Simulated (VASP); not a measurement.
# MnIr (R-3m) in VASP: single point with PBEsol

Aim: the single point of MnIr with PBEsol.

Everything below comes from runs of VASP 6.6.1. Logs are shortened: lines on timing, memory, paths and dates and some standing lists are left out, and cuts for length are marked.

### Step 1. The cell of the first run

Symmetry: R-3m, No. 166, trigonal system. The conventional cell has a = 2.649 Å, b = 2.649 Å, c = 12.720 Å, α = 90.00°, β = 90.00°, γ = 120.00°. Within 3.4 Å of Mn (site symmetry -3m) lie 6 Ir at 2.61 Å and 6 Mn at 2.65 Å. Ir (site symmetry -3m) has 6 Mn at 2.61 Å and 6 Ir at 2.65 Å within 3.4 Å.

### Step 2. Single point, PBEsol, collinear spin, ferromagnetic start

Input file INCAR:

```
SYSTEM = MnIr
PREC = Accurate
ENCUT = 520
EDIFF = 1E-7
ISMEAR = 0
SIGMA = 0.15
LREAL = .False.
LASPH = .True.
NELM = 150
ALGO = Normal
ISIF = 2
LWAVE = .False.
LCHARG = .False.
ISPIN = 2
MAGMOM = 1.38 0
LORBIT = 11
LMAXMIX = 4
GGA = PS
NBANDS = 22
```

Input file KPOINTS:

```
Automatic mesh
0
Gamma
  21 21 21
  0 0 0
```

Input file POSCAR:

```
MnIr
1.0
    1.3245967099      0.7647562670      4.2398614195
   -1.3245967099      0.7647562670      4.2398614195
    0.0000000000     -1.5295125341      4.2398614195
Mn Ir
1 1
Direct
    0.5000000000      0.5000000000      0.5000000000
    0.0000000000      0.0000000000      0.0000000000
```

Potentials or basis: VASP PAW PBE potentials, release 64 (Mn_pv, Ir).

On the command line:

```sh
cat potpaw_PBE.64/Mn_pv/POTCAR potpaw_PBE.64/Ir/POTCAR > POTCAR
mpirun -np 1 vasp_std > vasp.out
```

OUTCAR:

```text
SYSTEM = MnIr
   PREC = Accurate
   ENCUT = 520
   EDIFF = 1E-7
   ISMEAR = 0
   LREAL = .False.
   LASPH = .True.
   NELM = 150
   ISIF = 2
   ISPIN = 2
   LORBIT = 11
   GGA = PS

 ion  position               nearest neighbor table
   1  0.500  0.500  0.500-   2 2.61   2 2.61   2 2.61   2 2.61   2 2.61   2 2.61
   2  0.000  0.000  0.000-   1 2.61   1 2.61   1 2.61   1 2.61   1 2.61   1 2.61

  LATTYP: Found a trigonal (rhomboedric) cell.
 ALAT       =     4.5073088921
 COS(alpha) =     0.8272720193

  Lattice vectors:

 A1 = (   1.3245967099,   0.7647562670,   4.2398614195)
 A2 = (  -1.3245967099,   0.7647562670,   4.2398614195)
 A3 = (   0.0000000000,  -1.5295125341,   4.2398614195)

Analysis of symmetry for initial positions (statically):
=====================================================================
 Subroutine PRICEL returns:
 Original cell was already a primitive cell.

 Routine SETGRP: Setting up the symmetry group for a
 trigonal (rhombohedral) supercell.

 Subroutine GETGRP returns: Found 12 space group operations
 (whereof 12 operations were pure point group operations)
 out of a pool of 12 trial point group operations.

The static configuration has the point symmetry D_3d.

Analysis of symmetry for dynamics (positions and initial velocities):
=====================================================================
 Subroutine PRICEL returns:
 Original cell was already a primitive cell.

 Routine SETGRP: Setting up the symmetry group for a
 trigonal (rhombohedral) supercell.

 Subroutine GETGRP returns: Found 12 space group operations
 (whereof 12 operations were pure point group operations)
 out of a pool of 12 trial point group operations.

The dynamic configuration has the point symmetry D_3d.

Analysis of structural, dynamic, and magnetic symmetry:
=====================================================================
 Subroutine PRICEL returns:
 Original cell was already a primitive cell.

 Routine SETGRP: Setting up the symmetry group for a
 trigonal (rhombohedral) supercell.

 Subroutine GETGRP returns: Found 12 space group operations
 (whereof 12 operations were pure point group operations)
 out of a pool of 12 trial point group operations.

The overall configuration has the point symmetry D_3d.

 Subroutine INISYM returns: Found 12 space group operations
 (whereof 12 operations are pure point group operations),
 and found     1 'primitive' translations

----------------------------------------------------------------------------------------

                                     Primitive cell

  volume of cell :      25.7697

  direct lattice vectors                    reciprocal lattice vectors
     1.324596710  0.764756267  4.239861420     0.377473382  0.217934359  0.078618922
    -1.324596710  0.764756267  4.239861420    -0.377473382  0.217934359  0.078618922
     0.000000000 -1.529512534  4.239861420     0.000000000 -0.435868718  0.078618922

  length of vectors
     4.507308892  4.507308892  4.507308892     0.442902330  0.442902330  0.442902330

  position of ions in fractional coordinates (direct lattice)
     0.500000000  0.500000000  0.500000000
     0.000000000  0.000000000  0.000000000

  ion indices of the primitive-cell ions
   primitive index   ion index
                 1           1
                 2           2

----------------------------------------------------------------------------------------

 KPOINTS: Automatic mesh

Automatic generation of k-mesh.
 Grid dimensions read from file:
 generate k-points for:   21   21   21

 Generating k-lattice:

  Cartesian coordinates                     Fractional coordinates (reciprocal lattice)
     0.017974923  0.010377827  0.003743758     0.047619048  0.000000000  0.000000000
    -0.017974923  0.010377827  0.003743758     0.000000000  0.047619048  0.000000000
     0.000000000 -0.020755653  0.003743758     0.000000000  0.000000000  0.047619048

  Length of vectors
     0.021090587  0.021090587  0.021090587

  Shift w.r.t. Gamma in fractional coordinates (k-lattice)
     0.000000000  0.000000000  0.000000000

 Subroutine IBZKPT returns following result:
 ===========================================

 Found    891 irreducible k-points:

 Following reciprocal coordinates:
            Coordinates               Weight
  0.000000  0.000000  0.000000      1.000000
  0.047619  0.000000 -0.000000      6.000000
  0.095238  0.000000 -0.000000      6.000000
  0.142857  0.000000 -0.000000      6.000000
  0.190476  0.000000 -0.000000      6.000000
  0.238095 -0.000000  0.000000      6.000000
[... 16 lines left out ...]
 -0.428571  0.047619  0.000000     12.000000
 -0.380952  0.047619  0.000000     12.000000
 [... further k-points ...]
   k-points           NKPTS =    891   k-points in BZ     NKDIM =    891   number of bands    NBANDS=     22
   number of dos      NEDOS =    301   number of ions     NIONS =      2
   total plane-waves  NPLWV =  46656
   dimension x,y,z NGX =    36 NGY =   36 NGZ =   36
   dimension x,y,z NGXF=    72 NGYF=   72 NGZF=   72
   ions per type =               1   1
   NGX,Y,Z   is equivalent  to a cutoff of  13.28, 13.28, 13.28 a.u.
   NGXF,Y,Z  is equivalent  to a cutoff of  26.56, 26.56, 26.56 a.u.
 SYSTEM =  MnIr
   PREC   = accura    normal or accurate (medium, high low for compatibility)
   ISTART =      0    job   : 0-new  1-cont  2-samecut
   ICHARG =      2    charge: 1-file 2-atom 10-const
   ISPIN  =      2    spin polarized calculation?
   LNONCOLLINEAR =      F non collinear calculations
   LSORBIT =      F    spin-orbit coupling
   LASPH  =      T    aspherical Exc in radial PAW
   ENCUT  =  520.0 eV  38.22 Ry    6.18 a.u.   8.38  8.38  8.38*2*pi/ulx,y,z
   NELM   =    150;   NELMIN=  2; NELMDL= -5     # of ELM steps
   EDIFF  = 0.1E-06   stopping-criterion for ELM
   LREAL  =      F    real-space projection
   EDIFFG = 0.1E-05   stopping-criterion for IOM
   NSW    =      0    number of steps for IOM
   IBRION =     -1    ionic relax: 0-MD 1-quasi-New 2-CG
   NFREE  =      0    steps in history (QN), initial steepest desc. (CG)
   ISIF   =      2    stress and relaxation
   ISYM   =      2    0-nonsym 1-usesym 2-fastsym
   POTIM  = 0.5000    time-step for ionic-motion
   TEBEG  =    0.0;   TEEND  =   0.0 temperature during run
   PSTRESS=    0.0 pullay stress
   NELECT =      22.0000    total number of electrons
   NUPDOWN=      -1.0000    fix difference up-down
   EMIN   =  10.00;   EMAX   =-10.00  energy-range for DOS
   EFERMI =   0.00;   METHOD = LEGACY
   ISMEAR =     0;   SIGMA  =   0.15  broadening in eV -4-tet -1-fermi 0-gaus
   EFERMI_NEDOS =   21; number of points for ismear=-14 and -15
   IALGO  =     38    algorithm
   IMIX   =      4    mixing-type and parameters
     AMIX     =   0.40;   BMIX     =  1.00
     AMIX_MAG =   1.60;   BMIX_MAG =  1.00
  volume/ion in A,a.u.               =      12.88        86.95
  Fermi-wavevector in a.u.,A,eV,Ry     =   1.553028  2.934797 32.815821  2.411895
  Thomas-Fermi vector in A             =   2.657318
   LORBIT       =     11    0 simple, 1 ext, 2 COOP (PROOUT), +10 PAW based schemes
   GGA     = PS    functional components
   LHFCALC =     F    Hartree Fock is set to
   AEXX    =    0.0000 exact exchange contribution
   IVDW    =     0    specifies the selected vdW correction
   LEPSILON=     F    determine dielectric tensor
   LRPA    =     F    only Hartree local field effects (RPA)
 spin polarized calculation
 Gauss-broadening in eV      SIGMA  =   0.15
  energy-cutoff  :      520.00
  volume of cell :       25.77
 maximum number of plane-waves:       709
 NGX is ok and might be reduce to    36
   NGX = 17   NGY = 17   NGZ = 17

 number of electron      22.0000005 magnetization       1.2668820

 Free energy of the ion-electron system (eV)
  ---------------------------------------------------
  ext. energy  EPLUGINS =         0.00000000
  ---------------------------------------------------
  free energy    TOTEN  =       -19.63686372 eV

  energy without entropy =      -19.61146177  energy(sigma->0) =      -19.62416274

 E-fermi :   9.8223     XC(G=0): -13.9057

 val. band max:        9.8221086170   @ k =   0.4762   0.2857   0.2381
 cond. band min:       9.8223597656   @ k =   0.4286   0.4286   0.3333
 fundamental gap:      0.0002511486
 Fermi energy:         9.8223296693

 spin component 1

 k-point     1 :       0.0000    0.0000    0.0000
  band No.  band energies     occupation
      1     -38.8523      1.00000
      2     -38.5422      1.00000
      3     -38.5422      1.00000
      4      -0.3139      1.00000
      5       3.2100      1.00000
      6       6.1512      1.00000
[... 14 lines left out ...]
     21      32.8685      0.00000
     22      32.8685      0.00000
[... 552 lines left out ...]
  band No.  band energies     occupation
      1     -38.8204      1.00000
      2     -38.8117      1.00000
      3     -38.6113      1.00000
      4       2.8013      1.00000
      5       4.4469      1.00000
      6       5.3397      1.00000
[... 14 lines left out ...]
     21      28.3547      0.00000
     22      30.2132      0.00000

 [... further k-points ...]

 spin component 2

 k-point     1 :       0.0000    0.0000    0.0000
  band No.  band energies     occupation
      1     -37.4526      1.00000
      2     -37.1755      1.00000
      3     -37.1755      1.00000
      4      -0.2320      1.00000
      5       3.3232      1.00000
      6       6.2322      1.00000
[... 14 lines left out ...]
     21      32.9235      0.00000
     22      32.9235      0.00000
[... 552 lines left out ...]
  band No.  band energies     occupation
      1     -37.4600      1.00000
      2     -37.4187      1.00000
      3     -37.2481      1.00000
      4       2.8163      1.00000
      5       4.4711      1.00000
      6       5.5944      1.00000
[... 14 lines left out ...]
     21      28.6173      0.00000
     22      30.4378      0.00000

 [... further k-points ...]

------------------------ aborting loop because EDIFF is reached ----------------------------------------

  FORCE on cell =-STRESS in cart. coord.  units (eV):
  Direction    XX          YY          ZZ          XY          YZ          ZX
  --------------------------------------------------------------------------------------
  -------------------------------------------------------------------------------------
  Total       -1.1398169     -1.1398169     -1.1445271      0.0000000      0.0000000      0.0000000
  in kB      -70.8656922    -70.8656922    -71.1585410      0.0000000      0.0000000      0.0000000
  external PRESSURE =     -70.9633085 kB  Pullay stress =       0.0000000 kB

 VOLUME and BASIS-vectors are now :
 -----------------------------------------------------------------------------
  energy-cutoff  :      520.00
  volume of cell :       25.77
      direct lattice vectors                 reciprocal lattice vectors
     1.324596710  0.764756267  4.239861420     0.377473382  0.217934359  0.078618922
    -1.324596710  0.764756267  4.239861420    -0.377473382  0.217934359  0.078618922
     0.000000000 -1.529512534  4.239861420     0.000000000 -0.435868718  0.078618922

 POSITION                                       TOTAL-FORCE (eV/Angst)
 -----------------------------------------------------------------------------------
      0.00000     -0.00000      6.35979        -0.000000      0.000000     -0.000000
      0.00000      0.00000      0.00000         0.000000     -0.000000      0.000000
 -----------------------------------------------------------------------------------
    total drift:                                0.000000     -0.000000      0.000000

  FREE ENERGIE OF THE ION-ELECTRON SYSTEM (eV)
  ---------------------------------------------------
  free  energy   TOTEN  =       -19.6368637212 eV

  energy  without entropy=      -19.6114617668  energy(sigma->0) =      -19.62416274

 total charge

# of ion       s       p       d       tot
------------------------------------------
    1        0.357   6.339   5.079  11.775
    2        0.737   0.794   6.996   8.527
--------------------------------------------------
tot          1.094   7.133  12.076  20.303

 magnetization (x)

# of ion       s       p       d       tot
------------------------------------------
    1        0.002   0.007   1.281   1.289
    2       -0.006  -0.012  -0.041  -0.059
--------------------------------------------------
tot         -0.004  -0.005   1.240   1.231
```

Wall time 38 min (1 thread of Oxide Virtual Turin-like, shared host); peak memory 0.85 GiB.

What came out:

- Free energy: -19.6369 eV
- Pressure: -7.1 GPa
- Net moment: 1.27 μB per cell
- Site moments: Mn +1.29; Ir -0.06 μB
- Valence electrons inside the program's atomic spheres: Mn 11.78; Ir 8.53

Levels at points of the mesh, in eV from the Fermi level:
Spin up:
| k point | band 10 | band 11 | band 12 | band 13 | band 14 | band 15 |
| --- | --- | --- | --- | --- | --- | --- |
| (0.00, 0.00, 0.00) | -2.06 | -0.60 | -0.60 | -0.11 | 1.03 | 1.03 |
Spin down:
```csv
k point,band 6,band 7,band 8,band 9,band 10,band 11,band 12,band 13,band 14,band 15
"(0.00, 0.00, 0.00)",-3.59,-3.59,-1.62,-1.62,-1.32,0.03,0.59,0.59,1.82,1.82
```

Caveat: the cell stands under tension; the PAW data sets were made with another functional, which shifts forces and pressure a little; spin-orbit coupling is left out, which moves the levels of the heavy elements.
